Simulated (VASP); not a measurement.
# Li3Pd2 in VASP: work function with PBE

Aim: the work function of Li3Pd2 with PBE.

All numbers are computed with VASP 6.6.1; they aren't measurements. Logs are shortened: lines on timing, memory, paths and dates and some standing lists are left out, and cuts for length are marked.

**1. The cell of the first run**

The cell holds a slab with vacuum, 5 atoms: a = 2.767 Å, b = 2.767 Å, c = 23.298 Å, α = 90.00°, β = 90.00°, γ = 120.00°.

**2. Work function, PBE (the (0 0 1) slab of LiPd, cut from the database cell, not relaxed)**

The input, INCAR:

```
PREC = Accurate
ENCUT = 520
EDIFF = 1E-6
ISMEAR = 0
SIGMA = 0.05
LREAL = F
LASPH = T
NELM = 100
ALGO = Normal
ISIF = 2
LWAVE = F
LCHARG = T
LDIPOL = T
IDIPOL = 3
DIPOL = 0.5 0.5 0.500
GGA = PE
LELF = T
LVHAR = T
LVACPOTAV = T
```

The input, KPOINTS:

```
Automatic mesh
0
Gamma
  11 11 1
```

The input, POSCAR:

```
Li3Pd2
1.0
    2.7669990074      0.0000000000      0.0000000000
   -1.3834995037      2.3962914327      0.0000000000
    0.0000000000      0.0000000000     23.2980000000
Li Pd
3 2
Direct
    0.6666666667      0.3333333334      0.3219160443
    0.6666666667      0.3333333334      0.5000000000
    0.6666666667      0.3333333334      0.6780839557
    0.0000000000      0.0000000000      0.4109580221
    0.0000000000      0.0000000000      0.5890419779
```

Potentials or basis: VASP PAW PBE potentials, release 64 (Li_sv, Pd).

Run with:

```
$ cat potpaw_PBE.64/Li_sv/POTCAR potpaw_PBE.64/Pd/POTCAR > POTCAR
$ mpirun -np 1 vasp_std > vasp.out
```

OUTCAR:

```text
PREC = Accurate
   ENCUT = 520
   EDIFF = 1E-6
   ISMEAR = 0
   LREAL = F
   LASPH = T
   NELM = 100
   ISIF = 2
   GGA = PE

 ion  position               nearest neighbor table
   1  0.667  0.333  0.322-   4 2.62   4 2.62   4 2.62
   2  0.667  0.333  0.500-   4 2.62   5 2.62   4 2.62   5 2.62   4 2.62   5 2.62
   3  0.667  0.333  0.678-   5 2.62   5 2.62   5 2.62
   4  0.000  0.000  0.411-   1 2.62   1 2.62   1 2.62   2 2.62   2 2.62   2 2.62
   5  0.000  0.000  0.589-   3 2.62   3 2.62   3 2.62   2 2.62   2 2.62   2 2.62

  LATTYP: Found a hexagonal cell.
 ALAT       =     2.7669990074
 C/A-ratio  =     8.4199524242

  Lattice vectors:

 A1 = (   2.7669990074,   0.0000000000,   0.0000000000)
 A2 = (  -1.3834995037,   2.3962914327,   0.0000000000)
 A3 = (   0.0000000000,   0.0000000000,  23.2980000000)

Analysis of symmetry for initial positions (statically):
=====================================================================
 Subroutine PRICEL returns:
 Original cell was already a primitive cell.

 Routine SETGRP: Setting up the symmetry group for a
 hexagonal supercell.

 Subroutine GETGRP returns: Found 12 space group operations
 (whereof 12 operations were pure point group operations)
 out of a pool of 24 trial point group operations.

The static configuration has the point symmetry D_3h.

Analysis of symmetry for dynamics (positions and initial velocities):
=====================================================================
 Subroutine PRICEL returns:
 Original cell was already a primitive cell.

 Routine SETGRP: Setting up the symmetry group for a
 hexagonal supercell.

 Subroutine GETGRP returns: Found 12 space group operations
 (whereof 12 operations were pure point group operations)
 out of a pool of 24 trial point group operations.

The dynamic configuration has the point symmetry D_3h.

 Subroutine INISYM returns: Found 12 space group operations
 (whereof 12 operations are pure point group operations),
 and found     1 'primitive' translations

----------------------------------------------------------------------------------------

                                     Primitive cell

  volume of cell :     154.4782

  direct lattice vectors                    reciprocal lattice vectors
     2.766999007  0.000000000  0.000000000     0.361402370  0.208655756  0.000000000
    -1.383499504  2.396291433  0.000000000     0.000000000  0.417311512  0.000000000
     0.000000000  0.000000000 23.298000000     0.000000000  0.000000000  0.042922139

  length of vectors
     2.766999007  2.766999007 23.298000000     0.417311512  0.417311512  0.042922139

  position of ions in fractional coordinates (direct lattice)
     0.666666667  0.333333333  0.321916044
     0.666666667  0.333333333  0.500000000
     0.666666667  0.333333333  0.678083956
     0.000000000  0.000000000  0.410958022
     0.000000000  0.000000000  0.589041978

  ion indices of the primitive-cell ions
   primitive index   ion index
                 1           1
                 2           2
                 3           3
                 4           4
                 5           5

----------------------------------------------------------------------------------------

 KPOINTS: Automatic mesh

Automatic generation of k-mesh.
 Grid dimensions read from file:
 generate k-points for:   11   11    1

 Generating k-lattice:

  Cartesian coordinates                     Fractional coordinates (reciprocal lattice)
     0.032854761  0.018968705  0.000000000     0.090909091  0.000000000  0.000000000
     0.000000000  0.037937410  0.000000000     0.000000000  0.090909091  0.000000000
     0.000000000  0.000000000  0.042922139     0.000000000  0.000000000  1.000000000

  Length of vectors
     0.037937410  0.037937410  0.042922139

  Shift w.r.t. Gamma in fractional coordinates (k-lattice)
     0.000000000  0.000000000  0.000000000

 Subroutine IBZKPT returns following result:
 ===========================================

 Found     16 irreducible k-points:

 Following reciprocal coordinates:
            Coordinates               Weight
  0.000000  0.000000  0.000000      1.000000
  0.090909 -0.000000  0.000000      6.000000
  0.181818  0.000000  0.000000      6.000000
  0.272727  0.000000  0.000000      6.000000
  0.363636  0.000000  0.000000      6.000000
  0.454545  0.000000  0.000000      6.000000
[... 8 lines left out ...]
  0.272727  0.272727  0.000000      6.000000
  0.363636  0.272727  0.000000      6.000000
   k-points           NKPTS =     16   k-points in BZ     NKDIM =     16   number of bands    NBANDS=     18
   number of dos      NEDOS =    301   number of ions     NIONS =      5
   total plane-waves  NPLWV = 103680
   dimension x,y,z NGX =    24 NGY =   24 NGZ =  180
   dimension x,y,z NGXF=    48 NGYF=   48 NGZF=  360
   ions per type =               3   2
   NGX,Y,Z   is equivalent  to a cutoff of  14.42, 14.42, 12.84 a.u.
   NGXF,Y,Z  is equivalent  to a cutoff of  28.84, 28.84, 25.69 a.u.
 SYSTEM =  unknown system
   PREC   = accura    normal or accurate (medium, high low for compatibility)
   ISTART =      0    job   : 0-new  1-cont  2-samecut
   ICHARG =      2    charge: 1-file 2-atom 10-const
   ISPIN  =      1    spin polarized calculation?
   LNONCOLLINEAR =      F non collinear calculations
   LSORBIT =      F    spin-orbit coupling
   LASPH  =      T    aspherical Exc in radial PAW
   ENCUT  =  520.0 eV  38.22 Ry    6.18 a.u.   5.14  5.14 43.32*2*pi/ulx,y,z
   NELM   =    100;   NELMIN=  2; NELMDL= -5     # of ELM steps
   EDIFF  = 0.1E-05   stopping-criterion for ELM
   LREAL  =      F    real-space projection
   EDIFFG = 0.1E-04   stopping-criterion for IOM
   NSW    =      0    number of steps for IOM
   IBRION =     -1    ionic relax: 0-MD 1-quasi-New 2-CG
   NFREE  =      0    steps in history (QN), initial steepest desc. (CG)
   ISIF   =      2    stress and relaxation
   ISYM   =      2    0-nonsym 1-usesym 2-fastsym
   POTIM  = 0.5000    time-step for ionic-motion
   TEBEG  =    0.0;   TEEND  =   0.0 temperature during run
   PSTRESS=    0.0 pullay stress
   NELECT =      29.0000    total number of electrons
   NUPDOWN=      -1.0000    fix difference up-down
   EMIN   =  10.00;   EMAX   =-10.00  energy-range for DOS
   EFERMI =   0.00;   METHOD = LEGACY
   ISMEAR =     0;   SIGMA  =   0.05  broadening in eV -4-tet -1-fermi 0-gaus
   EFERMI_NEDOS =   21; number of points for ismear=-14 and -15
   IALGO  =     38    algorithm
   IMIX   =      4    mixing-type and parameters
     AMIX     =   0.40;   BMIX     =  1.00
     AMIX_MAG =   1.60;   BMIX_MAG =  1.00
  volume/ion in A,a.u.               =      30.90       208.49
  Fermi-wavevector in a.u.,A,eV,Ry     =   0.937386  1.771402 11.955334  0.878692
  Thomas-Fermi vector in A             =   2.064491
   LORBIT       =      0    0 simple, 1 ext, 2 COOP (PROOUT), +10 PAW based schemes
   GGA     = PE    functional components
   LHFCALC =     F    Hartree Fock is set to
   AEXX    =    0.0000 exact exchange contribution
   IVDW    =     0    specifies the selected vdW correction
   LEPSILON=     F    determine dielectric tensor
   LRPA    =     F    only Hartree local field effects (RPA)
 non-spin polarized calculation
 Gauss-broadening in eV      SIGMA  =   0.05
  energy-cutoff  :      520.00
  volume of cell :      154.48
 maximum number of plane-waves:      4183
 NGX is ok and might be reduce to    24
   NGX = 11   NGY = 11   NGZ = 87

 number of electron      29.0000009 magnetization

 dipolmoment           0.000000      0.000000     -0.000000 electrons x Angstroem

 Free energy of the ion-electron system (eV)
  ---------------------------------------------------
  ext. energy  EPLUGINS =         0.00000000
  ---------------------------------------------------
  free energy    TOTEN  =       -17.35974760 eV

  energy without entropy =      -17.35605028  energy(sigma->0) =      -17.35789894

 E-fermi :   0.5856     XC(G=0):  -5.4374

 val. band max:        0.5408469431   @ k =   0.4545   0.0000   0.0000
 cond. band min:       0.6033251817   @ k =   0.1818   0.0909   0.0000
 fundamental gap:      0.0624782386
 Fermi energy:         0.5856154200

 k-point     1 :       0.0000    0.0000    0.0000
  band No.  band energies     occupation
      1     -45.9625      2.00000
      2     -45.9625      2.00000
      3     -45.1165      2.00000
      4      -5.2707      2.00000
      5      -5.0614      2.00000
      6      -3.2605      2.00000
[... 10 lines left out ...]
     17      -0.5253      2.00000
     18       0.3606      2.00000

 k-point     2 :       0.0909   -0.0000    0.0000
  band No.  band energies     occupation
      1     -45.9595      2.00000
      2     -45.9595      2.00000
      3     -45.1135      2.00000
      4      -5.0182      2.00000
      5      -4.7955      2.00000
      6      -3.1762      2.00000
[... 10 lines left out ...]
     17      -0.3806      2.00000
     18       0.7732      0.00000

 k-point     3 :       0.1818    0.0000    0.0000
  band No.  band energies     occupation
      1     -45.9516      2.00000
      2     -45.9516      2.00000
      3     -45.1053      2.00000
      4      -4.3553      2.00000
      5      -4.1101      2.00000
      6      -2.9745      2.00000
[... 10 lines left out ...]
     17       0.1063      2.00000
     18       1.5853      0.00000

 k-point     4 :       0.2727    0.0000    0.0000
  band No.  band energies     occupation
      1     -45.9413      2.00000
      2     -45.9413      2.00000
      3     -45.0947      2.00000
      4      -3.7820      2.00000
      5      -3.6536      2.00000
      6      -2.8751      2.00000
[... 207 lines left out ...]
      4      -3.2906      2.00000
      5      -3.2694      2.00000
      6      -3.0816      2.00000
[... 10 lines left out ...]
     17       4.1877      0.00000
     18       4.6781      0.00000

 k-point    15 :       0.2727    0.2727    0.0000
  band No.  band energies     occupation
      1     -45.9231      2.00000
      2     -45.9231      2.00000
      3     -45.0759      2.00000
      4      -2.9369      2.00000
      5      -2.8178      2.00000
      6      -2.7097      2.00000
[... 10 lines left out ...]
     17       4.6155      0.00000
     18       5.4450      0.00000

 k-point    16 :       0.3636    0.2727    0.0000
  band No.  band energies     occupation
      1     -45.9212      2.00000
      2     -45.9212      2.00000
      3     -45.0739      2.00000
      4      -2.8119      2.00000
      5      -2.6951      2.00000
      6      -2.6053      2.00000
[... 10 lines left out ...]
     17       4.4541      0.00000
     18       4.4770      0.00000

------------------------ aborting loop because EDIFF is reached ----------------------------------------

  FORCE on cell =-STRESS in cart. coord.  units (eV):
  Direction    XX          YY          ZZ          XY          YZ          ZX
  --------------------------------------------------------------------------------------
  -------------------------------------------------------------------------------------
  Total        2.2095198      2.2095198     -0.8380777      0.0000000      0.0000000      0.0000000
  in kB       22.9161258     22.9161258     -8.6921573      0.0000000      0.0000000      0.0000000
  external PRESSURE =      12.3800315 kB  Pullay stress =       0.0000000 kB

 VOLUME and BASIS-vectors are now :
 -----------------------------------------------------------------------------
  energy-cutoff  :      520.00
  volume of cell :      154.48
      direct lattice vectors                 reciprocal lattice vectors
     2.766999007  0.000000000  0.000000000     0.361402370  0.208655756  0.000000000
    -1.383499504  2.396291433  0.000000000     0.000000000  0.417311512  0.000000000
     0.000000000  0.000000000 23.298000000     0.000000000  0.000000000  0.042922139

 POSITION                                       TOTAL-FORCE (eV/Angst)
 -----------------------------------------------------------------------------------
      1.38350      0.79876      7.50000        -0.000000      0.000000      0.254753
      1.38350      0.79876     11.64900        -0.000000     -0.000000      0.000000
      1.38350      0.79876     15.79800        -0.000000      0.000000     -0.254753
      0.00000      0.00000      9.57450         0.000000     -0.000000     -0.322610
      0.00000      0.00000     13.72350         0.000000     -0.000000      0.322610
 -----------------------------------------------------------------------------------
    total drift:                               -0.000000     -0.000000      0.000000

  FREE ENERGIE OF THE ION-ELECTRON SYSTEM (eV)
  ---------------------------------------------------
  free  energy   TOTEN  =       -17.3597476027 eV

  energy  without entropy=      -17.3560502764  energy(sigma->0) =      -17.35789894

 vacuum level on the upper side and lower side of the slab         4.227         4.227
```

Wall time 74 s (1 thread of Intel Xeon Platinum 8259CL at 2.50GHz (Skylake/Cascade Lake), shared host); peak memory 0.31 GiB.

Results:

- Free energy: -17.3597 eV
- Largest force: 0.323 eV/Å
- Work function of the upper face: 3.64 eV
- Work function of the lower face: 3.64 eV

Forces in eV/Å, atoms in the order of the input:
```
Li   0.000  0.000  0.255
Li   0.000  0.000  0.000
Li   0.000  0.000 -0.255
Pd   0.000  0.000 -0.323
Pd   0.000  0.000  0.323
```

Caveat: the cutoff is under 1.25 times the usual one of these potentials, so pressure, stress and relaxed cells hold a basis-set (Pulay) error; the bands computed are all filled at some k points, so no gap is given.
